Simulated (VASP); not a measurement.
# TlBr: band edges, masses and strain, part 2 of 2

Wanted: where the band edges of TlBr lie, how heavy the carriers are and how strain moves the gap. The start is a cell from a database of measured crystal structures.

VASP 6.6.1, plane waves and PAW; the level of theory is named at each step.

So far, least gap on mesh and path (eV): step 3 (bands on a dense mesh, PBE) 1.86; step 5 (bands with spin-orbit coupling, PBE, spin-orbit coupling) 1.35; step 8 (bands on the mesh of the strain series, PBE) 1.86.

### 9. Strained cell, atoms relaxed, strain hydrostatic -0.5 %

Strain can move atoms inside the cell where symmetry leaves them free, so a relaxation comes before the gap is read.

The input, INCAR:

```
SYSTEM = TlBr
PREC = Accurate
ENCUT = 400
EDIFF = 1E-06
NELM = 100
ISMEAR = 0
SIGMA = 0.02
LREAL = .FALSE.
ALGO = Normal
GGA = PE
NBANDS = 16
LORBIT = 11
LWAVE = .FALSE.
LCHARG = .FALSE.
KPAR = 4
IBRION = 2
NSW = 30
ISIF = 2
EDIFFG = -0.003
```

The input, POSCAR:

```
TlBr
1.0
    3.9601000000      0.0000000000      0.0000000000
    0.0000000000      3.9601000000      0.0000000000
    0.0000000000      0.0000000000      3.9601000000
Tl Br
1 1
Direct
    0.0000000000      0.0000000000      0.0000000000
    0.5000000000      0.5000000000      0.5000000000
```

The input, KPOINTS:

```
Automatic mesh
0
Gamma
8 8 8
0 0 0
```

The projector-augmented-wave data sets are Tl_d and Br (PBE family, release 64).

Launch:

```sh
mpirun -np 4 vasp_std
```

Elapsed: 9.4 s, on 4 MPI ranks of AMD EPYC 7R43, shared host; peak memory 0.54 GiB.

The forces vanish from the start, and no atom moves.

This step gave:

* bands: 16
* free energy (TOTEN): -5.524 eV
* Fermi energy: 2.699 eV
* pressure: 1.551 GPa
* gap on the k-mesh: 1.820 eV
* least direct gap on the k-mesh: 1.820 eV

### 10. Bands of the strained cell, strain hydrostatic -0.5 %

The gap is read at the strained, relaxed geometry.

INCAR, as its differences from that of step 9:

```diff
@@ -10,3 +10,3 @@
 GGA = PE
-NBANDS = 16
+NBANDS = 22
 LORBIT = 11
@@ -15,5 +15,2 @@
 KPAR = 4
-IBRION = 2
-NSW = 30
 ISIF = 2
-EDIFFG = -0.003
```

POSCAR is that of step 9.

KPOINTS is that of step 9.

The input, KPOINTS_OPT:

```
Line mode
16
Line-mode
Reciprocal
  0.00000000   0.00000000   0.00000000 GAMMA
  0.00000000   0.50000000   0.00000000 X

  0.00000000   0.50000000   0.00000000 X
  0.50000000   0.50000000   0.00000000 M

  0.50000000   0.50000000   0.00000000 M
  0.00000000   0.00000000   0.00000000 GAMMA

  0.00000000   0.00000000   0.00000000 GAMMA
  0.50000000   0.50000000   0.50000000 R

  0.50000000   0.50000000   0.50000000 R
  0.00000000   0.50000000   0.00000000 X

  0.50000000   0.50000000   0.00000000 M
  0.50000000   0.50000000   0.50000000 R
```

Launch:

```sh
mpirun -np 4 vasp_std
```

Elapsed: 30 s, on 4 MPI ranks; peak memory 0.6 GiB; 1.9 min of CPU time.

Numbers from this step:

- bands: 22
- Fermi energy: 2.714 eV
- pressure: 1.552 GPa
- least gap on mesh and path: 1.820 eV
- least direct gap on mesh and path: 1.820 eV

Electronic bands along the path, in eV, zero at the valence-band top; v1 is the highest filled band, c1 the lowest empty one:

```
          point     v4     v3     v2     v1    c1    c2    c3     c4
              Γ  -4.69  -1.37  -1.37  -1.37  6.97  6.97  7.28   7.28
0.47 of the way  -5.12  -1.15  -1.15  -1.02  4.31  6.59  6.59   7.30
              X  -5.63  -0.85  -0.85   0.00  1.82  5.76  5.76   7.95
0.53 of the way  -5.01  -2.29  -1.29  -0.81  3.53  5.08  6.48   8.64
              M  -3.78  -3.04  -3.04  -0.77  4.89  4.89  7.43   7.69
0.47 of the way  -5.04  -2.36  -0.94  -0.46  3.53  5.39  6.51   8.71
              Γ  -4.69  -1.37  -1.37  -1.37  6.97  6.97  7.28   7.28
0.47 of the way  -4.87  -1.89  -1.89  -0.46  4.67  4.67  4.83   9.77
              R  -2.75  -2.00  -2.00  -2.00  2.08  2.08  2.08  12.91
0.47 of the way  -4.40  -2.19  -1.56  -1.54  3.28  3.60  5.57   9.82
              X  -5.63  -0.85  -0.85   0.00  1.82  5.76  5.76   7.95
      jump to M  -3.78  -3.04  -3.04  -0.77  4.89  4.89  7.43   7.69
0.53 of the way  -3.31  -2.54  -2.54  -1.51  3.25  3.25  3.88   9.97
              R  -2.75  -2.00  -2.00  -2.00  2.08  2.08  2.08  12.91
```

Of the projections kept (Tl, Br), the largest for each band there; the rest of the weight can lie on other orbitals:

```
point       v4       v3       v2       v1       c1       c2       c3       c4
    Γ  Tl 0.88  Br 0.96  Br 0.96  Br 0.96  Br 0.55  Br 0.55  Tl 0.78  Tl 0.78
    X  Tl 0.77  Br 0.98  Br 0.98  Br 0.63  Tl 0.77  Tl 0.90  Tl 0.90  Br 1.00
    M  Tl 0.99  Br 0.89  Br 0.89  Br 1.00  Tl 0.55  Tl 0.55  Tl 1.00  Br 0.66
    Γ  Tl 0.88  Br 0.96  Br 0.96  Br 0.96  Br 0.55  Br 0.55  Tl 0.78  Tl 0.78
    R  Tl 1.00  Br 0.94  Br 0.94  Br 0.94  Tl 0.91  Tl 0.91  Tl 0.91  Br 0.72
    X  Tl 0.77  Br 0.98  Br 0.98  Br 0.63  Tl 0.77  Tl 0.90  Tl 0.90  Br 1.00
```

On this path the gap is direct, 1.82 eV, with the valence top at X and the conduction bottom at X.

### 11. Strained cell, atoms relaxed, strain hydrostatic 0.5 %

INCAR, as its differences from that of step 10:

```diff
@@ -10,3 +10,3 @@
 GGA = PE
-NBANDS = 22
+NBANDS = 16
 LORBIT = 11
@@ -15,2 +15,5 @@
 KPAR = 4
+IBRION = 2
+NSW = 30
 ISIF = 2
+EDIFFG = -0.003
```

The input, POSCAR:

```
TlBr
1.0
    3.9999000000      0.0000000000      0.0000000000
    0.0000000000      3.9999000000      0.0000000000
    0.0000000000      0.0000000000      3.9999000000
Tl Br
1 1
Direct
    0.0000000000      0.0000000000      0.0000000000
    0.5000000000      0.5000000000      0.5000000000
```

KPOINTS is that of step 10.

Launch:

```sh
mpirun -np 4 vasp_std
```

The job ended after 11 s (4 MPI ranks; peak memory 0.55 GiB; 41 s of CPU time).

The forces vanish from the start, and no atom moves.

### 12. Bands of the strained cell, strain hydrostatic 0.5 %

INCAR, as its differences from that of step 11:

```diff
@@ -10,3 +10,3 @@
 GGA = PE
-NBANDS = 16
+NBANDS = 22
 LORBIT = 11
@@ -15,5 +15,2 @@
 KPAR = 4
-IBRION = 2
-NSW = 30
 ISIF = 2
-EDIFFG = -0.003
```

POSCAR is that of step 11.

KPOINTS is that of step 11.

KPOINTS_OPT is that of step 10.

Launch:

```sh
mpirun -np 4 vasp_std
```

Elapsed: 34 s, on 4 MPI ranks; peak memory 0.61 GiB.

Electronic bands along the path, in eV, zero at the valence-band top; v1 is the highest filled band, c1 the lowest empty one:

```
          point     v4     v3     v2     v1    c1    c2    c3     c4
              Γ  -4.61  -1.24  -1.24  -1.24  7.06  7.06  7.18   7.18
0.53 of the way  -5.08  -0.98  -0.98  -0.82  3.86  6.40  6.40   7.48
              X  -5.44  -0.75  -0.75   0.00  1.90  5.77  5.77   8.06
0.47 of the way  -4.98  -1.91  -0.96  -0.72  3.27  5.15  6.31   8.68
              M  -3.72  -2.82  -2.82  -0.67  4.86  4.86  7.34   7.71
0.53 of the way  -4.93  -2.01  -0.90  -0.32  3.77  5.50  6.49   8.54
              Γ  -4.61  -1.24  -1.24  -1.24  7.06  7.06  7.18   7.18
0.47 of the way  -4.74  -1.73  -1.73  -0.42  4.69  4.69  4.81   9.81
              R  -2.76  -1.84  -1.84  -1.84  2.21  2.21  2.21  12.74
0.53 of the way  -4.53  -1.93  -1.31  -1.25  3.64  3.69  6.05   9.77
              X  -5.44  -0.75  -0.75   0.00  1.90  5.77  5.77   8.06
      jump to M  -3.72  -2.82  -2.82  -0.67  4.86  4.86  7.34   7.71
0.47 of the way  -3.37  -2.45  -2.45  -1.26  3.58  3.58  4.38   9.45
              R  -2.76  -1.84  -1.84  -1.84  2.21  2.21  2.21  12.74
```

Of the projections kept (Tl, Br), the largest for each band there; the rest of the weight can lie on other orbitals:

```
point       v4       v3       v2       v1       c1       c2       c3       c4
    Γ  Tl 0.89  Br 0.96  Br 0.96  Br 0.96  Br 0.55  Br 0.55  Tl 0.79  Tl 0.79
    X  Tl 0.78  Br 0.98  Br 0.98  Br 0.64  Tl 0.78  Tl 0.90  Tl 0.90  Br 1.00
    M  Tl 0.99  Br 0.89  Br 0.89  Br 1.00  Tl 0.56  Tl 0.56  Tl 1.00  Br 0.65
    Γ  Tl 0.89  Br 0.96  Br 0.96  Br 0.96  Br 0.55  Br 0.55  Tl 0.79  Tl 0.79
    R  Tl 1.00  Br 0.95  Br 0.95  Br 0.95  Tl 0.92  Tl 0.92  Tl 0.92  Br 0.72
    X  Tl 0.78  Br 0.98  Br 0.98  Br 0.64  Tl 0.78  Tl 0.90  Tl 0.90  Br 1.00
```

The path shows a direct gap of 1.90 eV (valence top at X, conduction bottom at X).

### 13. Strained cell, atoms relaxed, strain along x -0.5 %

INCAR, as its differences from that of step 12:

```diff
@@ -10,3 +10,3 @@
 GGA = PE
-NBANDS = 22
+NBANDS = 16
 LORBIT = 11
@@ -15,2 +15,5 @@
 KPAR = 4
+IBRION = 2
+NSW = 30
 ISIF = 2
+EDIFFG = -0.003
```

The input, POSCAR:

```
TlBr
1.0
    3.9601000000      0.0000000000      0.0000000000
    0.0000000000      3.9800000000      0.0000000000
    0.0000000000      0.0000000000      3.9800000000
Tl Br
1 1
Direct
    0.0000000000      0.0000000000      0.0000000000
    0.5000000000      0.5000000000      0.5000000000
```

KPOINTS is that of step 12.

Launch:

```sh
mpirun -np 4 vasp_std
```

Run time: 22 s. Hardware: 4 MPI ranks; peak memory 0.64 GiB.

The run keeps the 16 symmetry operations of its start, so it cannot find a distortion of lower symmetry.

The forces vanish from the start, and no atom moves.

### 14. Bands of the strained cell, strain along x -0.5 %

INCAR, as its differences from that of step 13:

```diff
@@ -10,3 +10,3 @@
 GGA = PE
-NBANDS = 16
+NBANDS = 22
 LORBIT = 11
@@ -15,5 +15,2 @@
 KPAR = 4
-IBRION = 2
-NSW = 30
 ISIF = 2
-EDIFFG = -0.003
```

POSCAR is that of step 13.

KPOINTS is that of step 13.

The input, KPOINTS_OPT:

```
Line mode
16
Line-mode
Reciprocal
  0.00000000   0.00000000   0.00000000 GAMMA
  0.00000000   0.00000000   0.50000000 X

  0.00000000   0.00000000   0.50000000 X
  0.00000000   0.50000000   0.50000000 M

  0.00000000   0.50000000   0.50000000 M
  0.00000000   0.00000000   0.00000000 GAMMA

  0.00000000   0.00000000   0.00000000 GAMMA
  0.50000000   0.00000000   0.00000000 Z

  0.50000000   0.00000000   0.00000000 Z
  0.50000000   0.00000000   0.50000000 R

  0.50000000   0.00000000   0.50000000 R
  0.50000000   0.50000000   0.50000000 A

  0.50000000   0.50000000   0.50000000 A
  0.50000000   0.00000000   0.00000000 Z

  0.00000000   0.00000000   0.50000000 X
  0.50000000   0.00000000   0.50000000 R

  0.00000000   0.50000000   0.50000000 M
  0.50000000   0.50000000   0.50000000 A
```

Launch:

```sh
mpirun -np 4 vasp_std
```

Elapsed: 54 s, on 4 MPI ranks; peak memory 0.82 GiB.

Within 0.02 Å the cell has space group Pm-3m; at a tight tolerance a small distortion makes it P4/mmm.

The electronic bands at the labelled points (eV, zero at the valence-band top; v1 is the highest filled band, c1 the lowest empty one):

```
          point     v4     v3     v2     v1    c1    c2    c3     c4
              Γ  -4.67  -1.34  -1.34  -1.30  6.98  7.02  7.23   7.23
0.47 of the way  -5.09  -1.13  -1.09  -0.99  4.30  6.54  6.61   7.33
              X  -5.58  -0.84  -0.81   0.00  1.85  5.73  5.81   7.99
0.47 of the way  -5.11  -2.03  -1.01  -0.77  3.27  5.15  6.36   8.64
              M  -3.78  -2.97  -2.97  -0.72  4.89  4.89  7.43   7.71
0.53 of the way  -5.03  -2.14  -0.95  -0.36  3.73  5.52  6.55   8.49
              Γ  -4.67  -1.34  -1.34  -1.30  6.98  7.02  7.23   7.23
0.53 of the way  -5.17  -1.07  -1.07  -0.88  3.86  6.40  6.40   7.40
              Z  -5.55  -0.83  -0.83  -0.01  1.82  5.75  5.75   7.98
0.47 of the way  -5.09  -2.03  -1.01  -0.79  3.23  5.16  6.30   8.63
              R  -3.75  -2.97  -2.96  -0.75  4.84  4.88  7.38   7.68
0.47 of the way  -3.40  -2.59  -2.58  -1.35  3.52  3.55  4.35   9.46
              A  -2.76  -1.96  -1.94  -1.94  2.10  2.13  2.13  12.82
0.53 of the way  -4.62  -2.05  -1.40  -1.31  3.60  3.64  6.09   9.76
              Z  -5.55  -0.83  -0.83  -0.01  1.82  5.75  5.75   7.98
      jump to X  -5.58  -0.84  -0.81   0.00  1.85  5.73  5.81   7.99
0.53 of the way  -4.96  -2.23  -1.26  -0.79  3.54  5.06  6.44   8.66
              R  -3.75  -2.97  -2.96  -0.75  4.84  4.88  7.38   7.68
      jump to M  -3.78  -2.97  -2.97  -0.72  4.89  4.89  7.43   7.71
0.47 of the way  -3.42  -2.58  -2.58  -1.34  3.56  3.56  4.36   9.52
              A  -2.76  -1.96  -1.94  -1.94  2.10  2.13  2.13  12.82
```

Of the projections kept (Tl, Br), the largest for each band there; the rest of the weight can lie on other orbitals:

```
point       v4       v3       v2       v1       c1       c2       c3       c4
    Γ  Tl 0.88  Br 0.96  Br 0.96  Br 0.96  Br 0.55  Br 0.55  Tl 0.78  Tl 0.78
    X  Tl 0.78  Br 0.98  Br 0.98  Br 0.63  Tl 0.78  Tl 0.90  Tl 0.90  Br 1.00
    M  Tl 0.99  Br 0.89  Br 0.89  Br 1.00  Tl 0.55  Tl 0.55  Tl 1.00  Br 0.66
    Γ  Tl 0.88  Br 0.96  Br 0.96  Br 0.96  Br 0.55  Br 0.55  Tl 0.78  Tl 0.78
    Z  Tl 0.77  Br 0.98  Br 0.98  Br 0.63  Tl 0.78  Tl 0.90  Tl 0.90  Br 1.00
    R  Tl 0.99  Br 0.89  Br 0.89  Br 1.00  Tl 0.55  Tl 0.56  Tl 1.00  Br 0.65
```

### 15. Strained cell, atoms relaxed, strain along x 0.5 %

INCAR, as its differences from that of step 14:

```diff
@@ -10,3 +10,3 @@
 GGA = PE
-NBANDS = 22
+NBANDS = 16
 LORBIT = 11
@@ -15,2 +15,5 @@
 KPAR = 4
+IBRION = 2
+NSW = 30
 ISIF = 2
+EDIFFG = -0.003
```

POSCAR, as its differences from that of step 14:

```diff
@@ -2,3 +2,3 @@
 1.0
-    3.9601000000      0.0000000000      0.0000000000
+    3.9999000000      0.0000000000      0.0000000000
     0.0000000000      3.9800000000      0.0000000000
```

KPOINTS is that of step 14.

Launch:

```sh
mpirun -np 4 vasp_std
```

The job ended after 22 s (4 MPI ranks; peak memory 0.65 GiB; 82 s of CPU time).

The forces vanish from the start, and no atom moves.

### 16. Bands of the strained cell, strain along x 0.5 %

INCAR, as its differences from that of step 15:

```diff
@@ -10,3 +10,3 @@
 GGA = PE
-NBANDS = 16
+NBANDS = 22
 LORBIT = 11
@@ -15,5 +15,2 @@
 KPAR = 4
-IBRION = 2
-NSW = 30
 ISIF = 2
-EDIFFG = -0.003
```

POSCAR is that of step 15.

KPOINTS is that of step 15.

KPOINTS_OPT is that of step 14.

Launch:

```sh
mpirun -np 4 vasp_std
```

Wall time 53 s (4 MPI ranks); peak memory 0.89 GiB; 3.4 min of CPU time.

The run ends at a pressure of 1.02 GPa.

### 17. Deformation of the gap

This step: gap under strain, PBE; plane waves and PAW (VASP 6.6.1).

The slopes are differences of the gaps above.

This step runs nothing: it gathers the runs above.

Linear strain along the axis, or along all three; slopes differ where strain splits an edge or moves it to another point. Gap under strain:

```
     strain  gap at -0.5 % (eV)  gap unstrained (eV)  gap at +0.5 % (eV)  slope under compression (eV per unit strain)  slope under tension (eV per unit strain)
hydrostatic               1.821                1.861               1.901                                          8.18                                       7.9
    along x               1.823                1.861               1.855                                          7.64                                     -1.22
```

### 18. Orbitals for bands with HSE06

This step: PBE; plane waves and PAW (Tl_d, Br) (VASP 6.6.1).

The hybrid starts from PBE orbitals, which saves many expensive cycles.

The input, INCAR:

```
SYSTEM = TlBr
PREC = Accurate
ENCUT = 400
EDIFF = 1E-05
NELM = 100
ISMEAR = 0
SIGMA = 0.02
LREAL = .FALSE.
ALGO = Normal
GGA = PE
NBANDS = 16
LORBIT = 11
LWAVE = .TRUE.
LCHARG = .FALSE.
KPAR = 4
```

POSCAR, as its differences from that of step 16:

```diff
@@ -2,3 +2,3 @@
 1.0
-    3.9999000000      0.0000000000      0.0000000000
+    3.9800000000      0.0000000000      0.0000000000
     0.0000000000      3.9800000000      0.0000000000
```

The input, KPOINTS:

```
Automatic mesh
0
Gamma
4 4 4
0 0 0
```

Launch:

```sh
mpirun -np 4 vasp_std
```

Wall time 5.2 s (4 MPI ranks); peak memory 0.48 GiB.

A gap read on the k-mesh alone can miss the band edges.

This step gave:

```yaml
scf_cycles: 11
bands: 16
irreducible_k_points: 10
symmetry_operations: 48
free_energy_toten: -5.520 eV
fermi_energy: 2.536 eV
pressure: 1.295 GPa
conduction_bottom_at_k: 0.5, 0, 0
least_direct_gap_at_k: 0.5, 0, 0
least_direct_gap_on_the_k_mesh: 1.855 eV
```

At this level the gap is 1.85 eV on the k-mesh of the self-consistent run, which can miss the band edges.

### 19. Bands with HSE06

This step: HSE06; plane waves and PAW (Tl_d, Br) (VASP 6.6.1).

A quarter of screened exact exchange corrects much of the semilocal gap error; its cost forces a coarser mesh.

The input, INCAR:

```
SYSTEM = TlBr
PREC = Accurate
ENCUT = 400
EDIFF = 1E-06
NELM = 100
ISMEAR = 0
SIGMA = 0.02
LREAL = .FALSE.
ALGO = Normal
LHFCALC = .TRUE.
AEXX = 0.25
GGA = PE
HFSCREEN = 0.2
LASPH = .TRUE.
NBANDS = 16
PRECFOCK = Fast
LORBIT = 11
LWAVE = .FALSE.
LCHARG = .FALSE.
KPAR = 4
ISIF = 2
```

POSCAR is that of step 18.

KPOINTS is that of step 18.

The input, KPOINTS_OPT:

```
Line mode
8
Line-mode
Reciprocal
  0.00000000   0.00000000   0.00000000 GAMMA
  0.00000000   0.50000000   0.00000000 X

  0.00000000   0.50000000   0.00000000 X
  0.50000000   0.50000000   0.00000000 M

  0.50000000   0.50000000   0.00000000 M
  0.00000000   0.00000000   0.00000000 GAMMA

  0.00000000   0.00000000   0.00000000 GAMMA
  0.50000000   0.50000000   0.50000000 R

  0.50000000   0.50000000   0.50000000 R
  0.00000000   0.50000000   0.00000000 X

  0.50000000   0.50000000   0.00000000 M
  0.50000000   0.50000000   0.50000000 R
```

The run starts from files that an earlier step left in the folder.

Launch:

```sh
mpirun -np 4 vasp_std
```

Elapsed: 6.2 min, on 4 MPI ranks; peak memory 0.93 GiB.

The k-mesh is coarse for exact exchange; levels may shift by about 0.1 eV on a finer one. The PAW data sets were made with PBE, which is usual practice but a small mismatch for other functionals.

This step gave:

| Property | Result |
| --- | --- |
| SCF cycles | 9 |
| free energy (TOTEN) | -6.599 eV |
| Fermi energy | 1.976 eV |
| pressure | 0.9340 GPa |
| least gap on mesh and path | 2.569 eV |
| least direct gap on mesh and path | 2.569 eV |
| valence top at k | 0, 0.5, 0 |
| conduction bottom at k | 0, 0.5, 0 |
| least direct gap at k | 0, 0.5, 0 |

Electronic bands along the path, in eV, zero at the valence-band top; v1 is the highest filled band, c1 the lowest empty one:

```
          point     v4     v3     v2     v1    c1    c2    c3     c4
              Γ  -4.83  -1.61  -1.61  -1.61  7.85  7.85  8.32   8.32
0.43 of the way  -5.32  -1.42  -1.42  -1.19  5.42  7.67  7.67   8.15
              X  -6.01  -1.09  -1.09   0.00  2.57  6.71  6.71   8.91
0.43 of the way  -5.56  -2.18  -1.05  -0.92  3.84  6.10  7.21   9.57
              M  -3.85  -3.34  -3.34  -0.99  5.76  5.76  8.50   8.60
0.43 of the way  -5.28  -2.73  -1.14  -0.66  4.32  6.22  7.52   9.77
              Γ  -4.83  -1.61  -1.61  -1.61  7.85  7.85  8.32   8.32
0.43 of the way  -5.19  -2.10  -2.10  -0.42  5.63  5.81  5.81  10.57
              R  -2.74  -2.31  -2.31  -2.31  2.84  2.84  2.84  14.02
0.57 of the way  -5.12  -2.25  -1.63  -1.27  4.34  4.66  7.32  10.58
              X  -6.01  -1.09  -1.09   0.00  2.57  6.71  6.71   8.91
      jump to M  -3.85  -3.34  -3.34  -0.99  5.76  5.76  8.50   8.60
0.43 of the way  -3.51  -2.99  -2.99  -1.56  4.50  4.50  5.52  10.22
              R  -2.74  -2.31  -2.31  -2.31  2.84  2.84  2.84  14.02
```

Of the projections kept (Tl, Br), the largest for each band there; the rest of the weight can lie on other orbitals:

```
point       v4       v3       v2       v1       c1       c2       c3       c4
    Γ  Tl 0.88  Br 0.96  Br 0.96  Br 0.96  Br 0.55  Br 0.55  Tl 0.79  Tl 0.79
    X  Tl 0.74  Br 0.98  Br 0.98  Br 0.60  Tl 0.77  Tl 0.90  Tl 0.90  Br 1.00
    M  Tl 0.99  Br 0.90  Br 0.90  Br 1.00  Tl 0.57  Tl 0.57  Tl 1.00  Br 0.66
    Γ  Tl 0.88  Br 0.96  Br 0.96  Br 0.96  Br 0.55  Br 0.55  Tl 0.79  Tl 0.79
    R  Tl 1.00  Br 0.95  Br 0.95  Br 0.95  Tl 0.91  Tl 0.91  Tl 0.91  Br 0.73
    X  Tl 0.74  Br 0.98  Br 0.98  Br 0.60  Tl 0.77  Tl 0.90  Tl 0.90  Br 1.00
```

At this level the gap is 2.57 eV.

### 20. Summary of results

* gap, PBE: 1.86 eV
* gap with spin-orbit coupling: 1.35 eV
* gap, HSE06 without spin-orbit coupling: 2.57 eV
* electron masses, over edge bands and x, y, z, with spin-orbit coupling: 0.30 to 0.30 electron masses
* hole masses, over edge bands and x, y, z, with spin-orbit coupling: 0.26 to 0.44 electron masses
* mean electronic dielectric constant: 6.04

In words: In this Pm-3m structure, which need not be the stable phase, the PBE gap is 1.86 eV and direct. Spin-orbit coupling changes the gap by -0.51 eV. HSE06, on a coarser mesh, gives 2.57 eV, 0.71 eV more. The two step lengths give masses within 1 % of each other, so the edges are near parabolic along x, y and z; other directions were not tested. Stretching all axes by 0.5 % moves the gap by +40 meV. Where a small direct gap sets a mass, a semilocal functional that makes the gap too small makes the mass too light; phonons, excitons and temperature are left out.

[Lines on the potential files, build, host, timing and source positions are cut from VASP's logs without a mark.]

[Logs are printed without paths, hosts, clocks, repeated set-up lines and the standing remarks that a program may print on its own settings, such as how far it seeks lower states.]

[Hosts, paths, dates, database ids (printed as entryN), source tags and the programs' standing remarks are cut or masked in the printed files.]

[In band tables of VASP the shares of atoms and orbitals are scaled to a sum of 1 inside the atoms' spheres.]
